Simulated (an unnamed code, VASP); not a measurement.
**Al16H47 (V_H hop (2.5 A)): VASP beside the unnamed code**

Aim: how closely do two programs agree when they are given the same cell, functional and k mesh? The cell is taken from a series of runs on this material, whose earlier steps may have relaxed, scaled, displaced or heated it; both programs get it as it stands.

Calculated with the unnamed code; plane waves, with VASP 6.6.1 beside it; HSE06.

In doubt: a hybrid run on one k-point (step 3), which bears on gaps, levels and energies.

**1. Set-up**

The cell holds 63 atoms: 16 Al and 47 H. Cell: a = 9.021 Å, b = 9.021 Å, c = 9.021 Å, α = 90.0°, β = 90.0°, γ = 90.0°. It derives from AlH3 (AlH3 (Fd-3m)). Nearest the centre at fractional (0.500, 0.597, 0.598): H24 at 0.40 Å, Al16 at 1.30 Å, H63 at 2.03 Å, H39 at 2.24 Å, Al9 at 2.44 Å, Al6 at 2.45 Å, H27 at 2.51 Å, H20 at 2.51 Å. The cell carries charge +1.

**2. VASP: single point, HSE06**

With cell and atoms fixed, the geometry can't cause a difference; cores, projectors, grids and the points listed under the comparison can.

Lines of VASP's logs that name or quote its potential files are left out.

The run reads the wave functions of an earlier VASP run, which isn't shown here.

Contents of INCAR:

```
SYSTEM = Al16H47
PREC = Accurate
ENCUT = 400
EDIFF = 1E-06
NELM = 100
ISMEAR = 0
SIGMA = 0.01
LREAL = Auto
ALGO = Normal
LHFCALC = .TRUE.
AEXX = 0.25
GGA = PE
HFSCREEN = 0.208
LASPH = .TRUE.
NELECT = 94
NBANDS = 91
PRECFOCK = Fast
LORBIT = 11
LWAVE = .FALSE.
LCHARG = .FALSE.
ISIF = 2
```

Contents of POSCAR:

```
Al16H47
1.0
    9.0210275710      0.0000000000      0.0000000000
    0.0000000000      9.0210275710      0.0000000000
    0.0000000000      0.0000000000      9.0210275710
Al H
16 47
Direct
    0.1224993135      0.3808111713      0.8660847266
    0.1224663986      0.8662690058      0.3806303150
    0.6434205921      0.3810114769      0.3808058007
    0.6220322276      0.8793028141      0.8791477162
    0.3774679217      0.1329053272      0.8787788201
    0.3593780123      0.6079689849      0.3668587748
    0.8825528138      0.1251185859      0.3741944055
    0.8695742638      0.6243050206      0.8788202893
    0.3594411138      0.3670570306      0.6078112692
    0.3774405708      0.8789382098      0.1327215608
    0.8825221354      0.3743506299      0.1248893401
    0.8695909937      0.8790601814      0.6241605681
    0.1263365396      0.1139024035      0.6298991174
    0.1262646152      0.6300883613      0.1137147323
    0.6260045915      0.1305420388      0.1304166918
    0.6365031223      0.6305607220      0.6303130827
    0.0026294748      0.9936545745      0.3077311902
    0.9906340001      0.5004262228      0.7961380611
    0.5008712327      0.0077692392      0.8064262941
    0.5186692522      0.5185326718      0.3318251495
    0.9982736327      0.9938569979      0.7017198072
    0.0097425393      0.5001027880      0.1882109184
    0.5014912338      0.0056025393      0.2034519344
    0.4628885590      0.5804867260      0.5803242247
    0.0026521985      0.3078954940      0.9934630337
    0.9906108465      0.7963481453      0.5002559820
    0.5187493495      0.3320440528      0.5184089071
    0.5008260482      0.8065692468      0.0075745541
    0.0098353175      0.1884064891      0.4998931282
    0.9982115595      0.7018818091      0.9936600257
    0.5015063982      0.2036043360      0.0054763269
    0.3111037235      0.0100868089      0.0099102010
    0.2828143887      0.4617402387      0.4615883355
    0.8062678518      0.0048128922      0.5002756248
    0.8062422213      0.5003577252      0.0045123694
    0.1937473875      0.9797794482      0.5136439264
    0.1937203262      0.5138263898      0.9796275397
    0.6920508222      0.0036302967      0.0035310510
    0.7132094098      0.5073274841      0.5070446603
    0.2538984466      0.2651856695      0.9367230887
    0.2511459445      0.7317458037      0.4562859890
    0.7609361838      0.2523415750      0.4502361785
    0.7463823318      0.7505619349      0.9452450655
    0.2610290945      0.2223778262      0.5485199592
    0.2480932733      0.7616864173      0.0546713936
    0.7537187254      0.2523723520      0.0595636649
    0.7276530478      0.7662094531      0.5438278264
    0.2512036667      0.4564689764      0.7316067612
    0.2538727530      0.9368820348      0.2649988280
    0.7608392152      0.4504287122      0.2520429207
    0.7464327772      0.9454297303      0.7504629239
    0.2481379686      0.0548515411      0.7615151388
    0.2609268876      0.5486880875      0.2222225890
    0.7537083621      0.0597307938      0.2522772731
    0.7276418305      0.5440251583      0.7659425516
    0.4411884936      0.2650222673      0.7501499494
    0.4411500431      0.7503028751      0.2648485911
    0.9547807922      0.2499842988      0.2497856162
    0.9246364386      0.7388496845      0.7386617621
    0.0598884042      0.2532308619      0.7412689579
    0.0598274321      0.7414840468      0.2530314519
    0.5621766452      0.2590094506      0.2589029978
    0.5527323854      0.7526995604      0.7524624473
```

Contents of KPOINTS:

```
Automatic mesh
0
Gamma
1 1 1
0 0 0
```

Potentials, in the order of the species: Al and H (PBE family, release 64).

Run with:

```console
$ export OMP_NUM_THREADS=3
$ mpirun -np 1 vasp_gam
```

Numbers of over 12 decimals in the logs are rounded to 6 here.

The program printed:

```text
[banner, memory and clock lines left out]
running    1 mpi-ranks, on    1 nodes
[...]
Offloading initialized ...    1 GPUs detected
[...]
LDA part: xc-table for (Slater+PW92), standard interpolation
 found WAVECAR, reading the header
 POSCAR, INCAR and KPOINTS ok, starting setup
[...]
reading WAVECAR
 the WAVECAR file was read successfully
 initial charge from wavefunction
 entering main loop
       N       E                     dE             d eps       ncg     rms          rms(c)
DAV:   1    -0.251346329772E+03   -0.25135E+03   -0.61489E+00   241   0.538E+00    0.309E+01
DAV:   2    -0.251393397378E+03   -0.47068E-01   -0.20390E-01   236   0.120E+00    0.204E+01
DAV:   3    -0.251385723623E+03    0.76738E-02   -0.74016E-03   252   0.222E-01    0.128E+01
DAV:   4    -0.251382679640E+03    0.30440E-02   -0.17155E-03   244   0.975E-02    0.776E+00
[...]
DAV:   9    -0.251381340214E+03    0.77673E-05   -0.41442E-06   236   0.486E-03    0.524E-01
DAV:  10    -0.251381338601E+03    0.16130E-05   -0.12027E-06   172   0.309E-03    0.308E-01
DAV:  11    -0.251381338694E+03   -0.93700E-07   -0.87385E-07   140   0.261E-03
   1 F= -.25138134E+03 E0= -.25138134E+03  d E =-.157954E-26
```

Hardware: 1 × NVIDIA H100 80GB HBM3 (shared with other runs) with 1 MPI rank × 3 threads of AMD EPYC 7R13 (Zen 3), shared host.

OUTCAR, selected parts (step 2):

```text
  Total      -11.0289819    -11.8933084    -11.8928886      0.7867890      0.8920191      0.7875706
  in kB      -24.0701044    -25.9564463    -25.9555302      1.7171208      1.9467791      1.7188266
  external PRESSURE =     -25.3273603 kB  Pullay stress =       0.0000000 kB

 POSITION                                       TOTAL-FORCE (eV/Angst)
 -----------------------------------------------------------------------------------
      1.10507      3.43531      7.81297        -0.026439     -0.024185      0.039062
      1.10477      7.81464      3.43368        -0.025939      0.038740     -0.024092
      5.80431      3.43712      3.43526         0.015810      0.023171      0.022837
      5.61137      7.93221      7.93082         0.004457      0.016719      0.016716
      3.40515      1.19894      7.92749        -0.016224     -0.004013      0.033189
      3.24196      5.48450      3.30944        -0.068664     -0.062863     -0.124376
      7.96153      1.12870      3.37562        -0.001933     -0.007251     -0.000387
      7.84445      5.63187      7.92786         0.011225      0.015141      0.043566
      3.24253      3.31123      5.48308        -0.069750     -0.125159     -0.062494
      3.40490      7.92893      1.19728        -0.016398      0.032863     -0.004260
      7.96126      3.37703      1.12663        -0.001674     -0.000051     -0.007043
      7.84460      7.93003      5.63057         0.011551      0.042794      0.014865
      1.13969      1.02752      5.68234        -0.009515     -0.007840      0.003093
      1.13904      5.68404      1.02582        -0.009170      0.003215     -0.007266
[...]
-----------------------------------------------------------------------------------
    total drift:                                0.338322     -0.042838     -0.040754

  FREE ENERGIE OF THE ION-ELECTRON SYSTEM (eV)
  ---------------------------------------------------
  free  energy   TOTEN  =      -251.3813386943 eV

  energy  without entropy=     -251.3813386943  energy(sigma->0) =     -251.38133869

[... 2 further parts left out ...]
[key lines of the parts left out:]
E-fermi :  -0.9740
```

The run ends at a pressure of -2.53 GPa, with forces up to 0.20 eV/Å.

[end of part 1 of 2]

[Lines on the potential files, build, host, timing and source positions are cut from VASP's logs without a mark.]

[Logs are printed without paths, hosts, clocks, repeated set-up lines and the standing remarks that a program may print on its own settings, such as how far it seeks lower states.]

[Hosts, paths, dates, database ids (printed as entryN), source tags and the programs' standing remarks are cut or masked in the printed files.]

[VASP runs that did not converge can be left out without a line of their own.]
